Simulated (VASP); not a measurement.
# CdPbS2 (R-3m) in VASP: single point with r2SCAN

Aim: the single point of CdPbS2 with r2SCAN.

All numbers are computed with VASP 6.6.1; they aren't measurements. Logs are shortened: lines on timing, memory, paths and dates and some standing lists are left out, and cuts for length are marked.

**1. The cell of the first run**

Symmetry: R-3m, No. 166, trigonal system. Conventional cell: a = 4.185 Å, b = 4.185 Å, c = 20.384 Å, α = 90.00°, β = 90.00°, γ = 120.00°. Cd (site symmetry -3m) has 6 S at 2.85 Å within 3.8 Å. Within 4.0 Å of Pb (site symmetry -3m) lie 6 S at 3.06 Å. Within 3.9 Å of S (site symmetry 3m) lie 3 Cd at 2.85 Å and 3 Pb at 3.06 Å and 3 S at 3.88 Å.

**2. Single point, r2SCAN**

Contents of POSCAR:

```
CdPbS2
1.0
    2.0922790310      1.2079779660      6.7946807368
   -2.0922790310      1.2079779660      6.7946807368
    0.0000000000     -2.4159559320      6.7946807368
Cd Pb S
1 1 2
Direct
    0.0000000000      0.0000000000      0.0000000000
    0.5000000000      0.5000000000      0.5000000000
    0.7412780000      0.7412780000      0.7412780000
    0.2587220000      0.2587220000      0.2587220000
```

Contents of INCAR.step1:

```
SYSTEM = CdPbS2
PREC = Accurate
ENCUT = 520
ISMEAR = 1
SIGMA = 0.01
LREAL = .False.
LASPH = .True.
NELM = 100
NBANDS = 27
GGA = PE
ALGO = Normal
EDIFF = 1E-4
LWAVE = .True.
LCHARG = .False.
```

Contents of INCAR.step2:

```
SYSTEM = CdPbS2
PREC = Accurate
ENCUT = 520
EDIFF = 1E-6
ISMEAR = 1
SIGMA = 0.01
LREAL = .False.
LASPH = .True.
NELM = 100
ALGO = Normal
ISIF = 2
LWAVE = .False.
LCHARG = .True.
METAGGA = R2SCAN
LMIXTAU = .True.
LELF = .True.
LVHAR = .True.
NBANDS = 27
ISTART = 1
```

Contents of KPOINTS:

```
regular mesh
0
Gamma
  6 6 6
  0 0 0
```

Potentials or basis: VASP PAW PBE potentials, release 64 (Cd, Pb_d, S).

Launch:

```bash
$ cat potpaw_PBE.64/Cd/POTCAR potpaw_PBE.64/Pb_d/POTCAR potpaw_PBE.64/S/POTCAR > POTCAR
$ cp INCAR.step1 INCAR
$ mpirun -np 1 vasp_std > vasp.out
$ cp INCAR.step2 INCAR
$ mpirun -np 1 vasp_std > vasp.out
```

OUTCAR:

```text
SYSTEM = CdPbS2
   PREC = Accurate
   ENCUT = 520
   EDIFF = 1E-6
   ISMEAR = 1
   LREAL = .False.
   LASPH = .True.
   NELM = 100
   ISIF = 2
   METAGGA = R2SCAN
   ISTART = 1

 ion  position               nearest neighbor table
   1  0.000  0.000  0.000-   3 2.85   3 2.85   4 2.85   4 2.85   3 2.85   4 2.85
   2  0.500  0.500  0.500-   4 3.06   4 3.06   3 3.06   3 3.06   4 3.06   3 3.06
   3  0.741  0.741  0.741-   1 2.85   1 2.85   1 2.85   2 3.06   2 3.06   2 3.06
   4  0.259  0.259  0.259-   1 2.85   1 2.85   1 2.85   2 3.06   2 3.06   2 3.06

  LATTYP: Found a trigonal (rhomboedric) cell.
 ALAT       =     7.2114165477
 COS(alpha) =     0.8316441974

  Lattice vectors:

 A1 = (   2.0922790310,   1.2079779660,   6.7946807368)
 A2 = (  -2.0922790310,   1.2079779660,   6.7946807368)
 A3 = (   0.0000000000,  -2.4159559320,   6.7946807368)

Analysis of symmetry for initial positions (statically):
=====================================================================
 Subroutine PRICEL returns:
 Original cell was already a primitive cell.

 Routine SETGRP: Setting up the symmetry group for a
 trigonal (rhombohedral) supercell.

 Subroutine GETGRP returns: Found 12 space group operations
 (whereof 12 operations were pure point group operations)
 out of a pool of 12 trial point group operations.

The static configuration has the point symmetry D_3d.

Analysis of symmetry for dynamics (positions and initial velocities):
=====================================================================
 Subroutine PRICEL returns:
 Original cell was already a primitive cell.

 Routine SETGRP: Setting up the symmetry group for a
 trigonal (rhombohedral) supercell.

 Subroutine GETGRP returns: Found 12 space group operations
 (whereof 12 operations were pure point group operations)
 out of a pool of 12 trial point group operations.

The dynamic configuration has the point symmetry D_3d.

 Subroutine INISYM returns: Found 12 space group operations
 (whereof 12 operations are pure point group operations),
 and found     1 'primitive' translations

----------------------------------------------------------------------------------------

                                     Primitive cell

  volume of cell :     103.0384

  direct lattice vectors                    reciprocal lattice vectors
     2.092279031  1.207977966  6.794680737     0.238973862  0.137971612  0.049057983
    -2.092279031  1.207977966  6.794680737    -0.238973862  0.137971612  0.049057983
     0.000000000 -2.415955932  6.794680737     0.000000000 -0.275943223  0.049057983

  length of vectors
     7.211416548  7.211416548  7.211416600     0.280270152  0.280270152  0.280270134

  position of ions in fractional coordinates (direct lattice)
     0.000000000  0.000000000  0.000000000
     0.500000000  0.500000000  0.500000000
     0.741278000  0.741278000  0.741278000
     0.258722000  0.258722000  0.258722000

  ion indices of the primitive-cell ions
   primitive index   ion index
                 1           1
                 2           2
                 3           3
                 4           4

----------------------------------------------------------------------------------------

 KPOINTS: regular mesh

Automatic generation of k-mesh.
 Grid dimensions read from file:
 generate k-points for:    6    6    6

 Generating k-lattice:

  Cartesian coordinates                     Fractional coordinates (reciprocal lattice)
     0.039828977  0.022995269  0.008176331     0.166666667  0.000000000 -0.000000000
    -0.039828977  0.022995269  0.008176331     0.000000000  0.166666667 -0.000000000
     0.000000000 -0.045990537  0.008176331    -0.000000000 -0.000000000  0.166666667

  Length of vectors
     0.046711692  0.046711692  0.046711689

  Shift w.r.t. Gamma in fractional coordinates (k-lattice)
     0.000000000  0.000000000  0.000000000

 Subroutine IBZKPT returns following result:
 ===========================================

 Found     32 irreducible k-points:

 Following reciprocal coordinates:
            Coordinates               Weight
  0.000000  0.000000  0.000000      1.000000
  0.166667 -0.000000 -0.000000      6.000000
  0.333333 -0.000000  0.000000      6.000000
  0.500000 -0.000000  0.000000      3.000000
  0.166667  0.166667 -0.000000      6.000000
  0.333333  0.166667  0.000000     12.000000
[... 16 lines left out ...]
  0.500000  0.500000  0.166667      6.000000
 -0.333333  0.500000  0.166667     12.000000
 [... further k-points ...]
   k-points           NKPTS =     32   k-points in BZ     NKDIM =     32   number of bands    NBANDS=     27
   number of dos      NEDOS =    301   number of ions     NIONS =      4
   total plane-waves  NPLWV = 157464
   dimension x,y,z NGX =    54 NGY =   54 NGZ =   54
   dimension x,y,z NGXF=   108 NGYF=  108 NGZF=  108
   ions per type =               1   1   2
   NGX,Y,Z   is equivalent  to a cutoff of  12.45, 12.45, 12.45 a.u.
   NGXF,Y,Z  is equivalent  to a cutoff of  24.90, 24.90, 24.90 a.u.
 SYSTEM =  CdPbS2
   PREC   = accura    normal or accurate (medium, high low for compatibility)
   ISTART =      1    job   : 0-new  1-cont  2-samecut
   ICHARG =      0    charge: 1-file 2-atom 10-const
   ISPIN  =      1    spin polarized calculation?
   LNONCOLLINEAR =      F non collinear calculations
   LSORBIT =      F    spin-orbit coupling
   LASPH  =      T    aspherical Exc in radial PAW
   ENCUT  =  520.0 eV  38.22 Ry    6.18 a.u.  13.41 13.41 13.41*2*pi/ulx,y,z
   NELM   =    100;   NELMIN=  2; NELMDL=  0     # of ELM steps
   EDIFF  = 0.1E-05   stopping-criterion for ELM
   LREAL  =      F    real-space projection
   EDIFFG = 0.1E-04   stopping-criterion for IOM
   NSW    =      0    number of steps for IOM
   IBRION =     -1    ionic relax: 0-MD 1-quasi-New 2-CG
   NFREE  =      0    steps in history (QN), initial steepest desc. (CG)
   ISIF   =      2    stress and relaxation
   ISYM   =      2    0-nonsym 1-usesym 2-fastsym
   POTIM  = 0.5000    time-step for ionic-motion
   TEBEG  =    0.0;   TEEND  =   0.0 temperature during run
   PSTRESS=    0.0 pullay stress
   NELECT =      38.0000    total number of electrons
   NUPDOWN=      -1.0000    fix difference up-down
   EMIN   =  10.00;   EMAX   =-10.00  energy-range for DOS
   EFERMI =   0.00;   METHOD = LEGACY
   ISMEAR =     1;   SIGMA  =   0.01  broadening in eV -4-tet -1-fermi 0-gaus
   EFERMI_NEDOS =   21; number of points for ismear=-14 and -15
   IALGO  =     38    algorithm
   IMIX   =      4    mixing-type and parameters
     AMIX     =   0.40;   BMIX     =  1.00
     AMIX_MAG =   1.60;   BMIX_MAG =  1.00
  volume/ion in A,a.u.               =      25.76       173.83
  Fermi-wavevector in a.u.,A,eV,Ry     =   1.174004  2.218547 18.752724  1.378286
  Thomas-Fermi vector in A             =   2.310408
   LORBIT       =      0    0 simple, 1 ext, 2 COOP (PROOUT), +10 PAW based schemes
   METAGGA = R2SCAN    functional components
   LHFCALC =     F    Hartree Fock is set to
   AEXX    =    0.0000 exact exchange contribution
   IVDW    =     0    specifies the selected vdW correction
   LEPSILON=     F    determine dielectric tensor
   LRPA    =     F    only Hartree local field effects (RPA)
 non-spin polarized calculation
 Methfessel and Paxton  Order N= 1 SIGMA  =   0.01
  energy-cutoff  :      520.00
  volume of cell :      103.04
 maximum number of plane-waves:      2791
 NGX is ok and might be reduce to    54
   NGX = 27   NGY = 27   NGZ = 27

 number of electron      38.0000002 magnetization

 Free energy of the ion-electron system (eV)
  ---------------------------------------------------
  ext. energy  EPLUGINS =         0.00000000
  ---------------------------------------------------
  free energy    TOTEN  =       -94.89799022 eV

  energy without entropy =      -94.89799022  energy(sigma->0) =      -94.89799022

 E-fermi :   3.3961     XC(G=0): -10.0585

 val. band max:        3.3328812050   @ k =   0.5000   0.5000   0.5000
 cond. band min:       4.6911714860   @ k =   0.5000  -0.0000   0.0000
 fundamental gap:      1.3582902810
 Fermi energy:         3.3961493402

 k-point     1 :       0.0000    0.0000    0.0000
  band No.  band energies     occupation
      1     -13.8603      2.00000
      2     -13.8603      2.00000
      3     -13.8410      2.00000
      4     -13.8167      2.00000
      5     -13.8167      2.00000
      6      -9.7724      2.00000
[... 19 lines left out ...]
     26      11.5969      0.00000
     27      11.6002      0.00000

 k-point     2 :       0.1667   -0.0000   -0.0000
  band No.  band energies     occupation
      1     -13.8662      2.00000
      2     -13.8482      2.00000
      3     -13.8337      2.00000
      4     -13.8289      2.00000
      5     -13.8187      2.00000
      6      -9.5911      2.00000
[... 19 lines left out ...]
     26      10.8282      0.00000
     27      11.2941      0.00000

 k-point     3 :       0.3333   -0.0000    0.0000
  band No.  band energies     occupation
      1     -13.8856      2.00000
      2     -13.8478      2.00000
      3     -13.8242      2.00000
      4     -13.8223      2.00000
      5     -13.8169      2.00000
      6      -9.1569      2.00000
[... 19 lines left out ...]
     26      10.9164      0.00000
     27      11.1296      0.00000

 k-point     4 :       0.5000   -0.0000    0.0000
  band No.  band energies     occupation
      1     -13.8981      2.00000
      2     -13.8543      2.00000
      3     -13.8248      2.00000
      4     -13.8113      2.00000
      5     -13.8086      2.00000
      6      -8.8581      2.00000
[... 19 lines left out ...]
     26      11.0360      0.00000
     27      11.0977      0.00000

 k-point     5 :       0.1667    0.1667   -0.0000
  band No.  band energies     occupation
      1     -13.8663      2.00000
      2     -13.8482      2.00000
      3     -13.8336      2.00000
      4     -13.8289      2.00000
      5     -13.8187      2.00000
      6      -9.5743      2.00000
[... 19 lines left out ...]
     26      10.5383      0.00000
     27      11.8702      0.00000

 k-point     6 :       0.3333    0.1667    0.0000
  band No.  band energies     occupation
      1     -13.8728      2.00000
      2     -13.8408      2.00000
      3     -13.8404      2.00000
      4     -13.8244      2.00000
      5     -13.8181      2.00000
      6      -9.2532      2.00000
[... 444 lines left out ...]
      1     -13.8835      2.00000
      2     -13.8472      2.00000
      3     -13.8343      2.00000
      4     -13.8235      2.00000
      5     -13.8091      2.00000
      6      -8.8365      2.00000
[... 19 lines left out ...]
     26      10.9232      0.00000
     27      12.0516      0.00000

 k-point    22 :      -0.1667    0.3333    0.1667
  band No.  band energies     occupation
      1     -13.8834      2.00000
      2     -13.8472      2.00000
      3     -13.8343      2.00000
      4     -13.8235      2.00000
      5     -13.8092      2.00000
      6      -8.8768      2.00000
[... 19 lines left out ...]
     26      11.0435      0.00000
     27      12.6855      0.00000

 k-point    23 :       0.5000    0.5000    0.1667
  band No.  band energies     occupation
      1     -13.8859      2.00000
      2     -13.8480      2.00000
      3     -13.8242      2.00000
      4     -13.8223      2.00000
      5     -13.8167      2.00000
      6      -9.0087      2.00000
[... 19 lines left out ...]
     26      11.3595      0.00000
     27      11.5470      0.00000

 k-point    24 :      -0.3333    0.5000    0.1667
  band No.  band energies     occupation
      1     -13.8835      2.00000
      2     -13.8473      2.00000
      3     -13.8343      2.00000
      4     -13.8235      2.00000
      5     -13.8091      2.00000
      6      -8.8160      2.00000
[... 19 lines left out ...]
     26      10.8755      0.00000
     27      11.8555      0.00000

 [... further k-points ...]

------------------------ aborting loop because EDIFF is reached ----------------------------------------

  FORCE on cell =-STRESS in cart. coord.  units (eV):
  Direction    XX          YY          ZZ          XY          YZ          ZX
  --------------------------------------------------------------------------------------
  -------------------------------------------------------------------------------------
  Total       -3.5795510     -3.5795516     -3.3145579     -0.0000000      0.0000000      0.0000000
  in kB      -55.6596178    -55.6596274    -51.5391526     -0.0000000      0.0000000      0.0000000
  external PRESSURE =     -54.2861326 kB  Pullay stress =       0.0000000 kB

 VOLUME and BASIS-vectors are now :
 -----------------------------------------------------------------------------
  energy-cutoff  :      520.00
  volume of cell :      103.04
      direct lattice vectors                 reciprocal lattice vectors
     2.092279031  1.207977966  6.794680737     0.238973862  0.137971612  0.049057983
    -2.092279031  1.207977966  6.794680737    -0.238973862  0.137971612  0.049057983
     0.000000000 -2.415955932  6.794680737     0.000000000 -0.275943223  0.049057983

 POSITION                                       TOTAL-FORCE (eV/Angst)
 -----------------------------------------------------------------------------------
      0.00000      0.00000      0.00000         0.000000     -0.000000      0.000000
      0.00000      0.00000     10.19202        -0.000000      0.000000      0.000000
      0.00000      0.00000     15.11024         0.000000     -0.000000      0.023805
      0.00000      0.00000      5.27380         0.000000      0.000000     -0.023805
 -----------------------------------------------------------------------------------
    total drift:                                0.000000     -0.000000      0.000000

  FREE ENERGIE OF THE ION-ELECTRON SYSTEM (eV)
  ---------------------------------------------------
  free  energy   TOTEN  =       -94.8979902191 eV

  energy  without entropy=      -94.8979902191  energy(sigma->0) =      -94.89799022
```

It took 31 min on 1 thread of AMD EPYC 7R43 (Zen 3), shared host; peak memory 0.4 GiB.

Results:

| Quantity | Value |
| --- | --- |
| Free energy | -94.8980 eV |
| Pressure | -5.4 GPa |
| Largest force | 0.024 eV/Å |
| Band gap on the k mesh | 1.36 eV (least direct gap 1.40 eV) |

Forces in eV/Å, atoms in the order of the input:
```
Cd   0.000  0.000  0.000
Pb   0.000  0.000  0.000
S    0.000  0.000  0.024
S    0.000  0.000 -0.024
```

Stress tensor (GPa, compression positive):
```
-5.57  0.00  0.00
 0.00 -5.57  0.00
 0.00  0.00 -5.15
```

Levels at points of the mesh, in eV from the valence-band top:
```csv
k point,band 17,band 18,band 19,band 20,band 21,band 22
"(0.00, 0.00, 0.00)",-1.32,-0.91,-0.91,2.24,3.46,3.64
"(0.50, 0.00, 0.00)",-1.95,-1.72,-1.12,1.36,3.54,4.36
"(0.50, 0.50, 0.00)",-2.51,-0.91,-0.87,1.87,3.50,3.69
"(0.50, 0.50, 0.50)",-1.11,-1.11,0.00,1.40,4.15,4.15
```

Caveat: the cell stands under tension; the PAW data sets were made with another functional, which shifts forces and pressure a little; spin-orbit coupling is left out, which moves the levels of the heavy elements. A k mesh can miss the band edges.
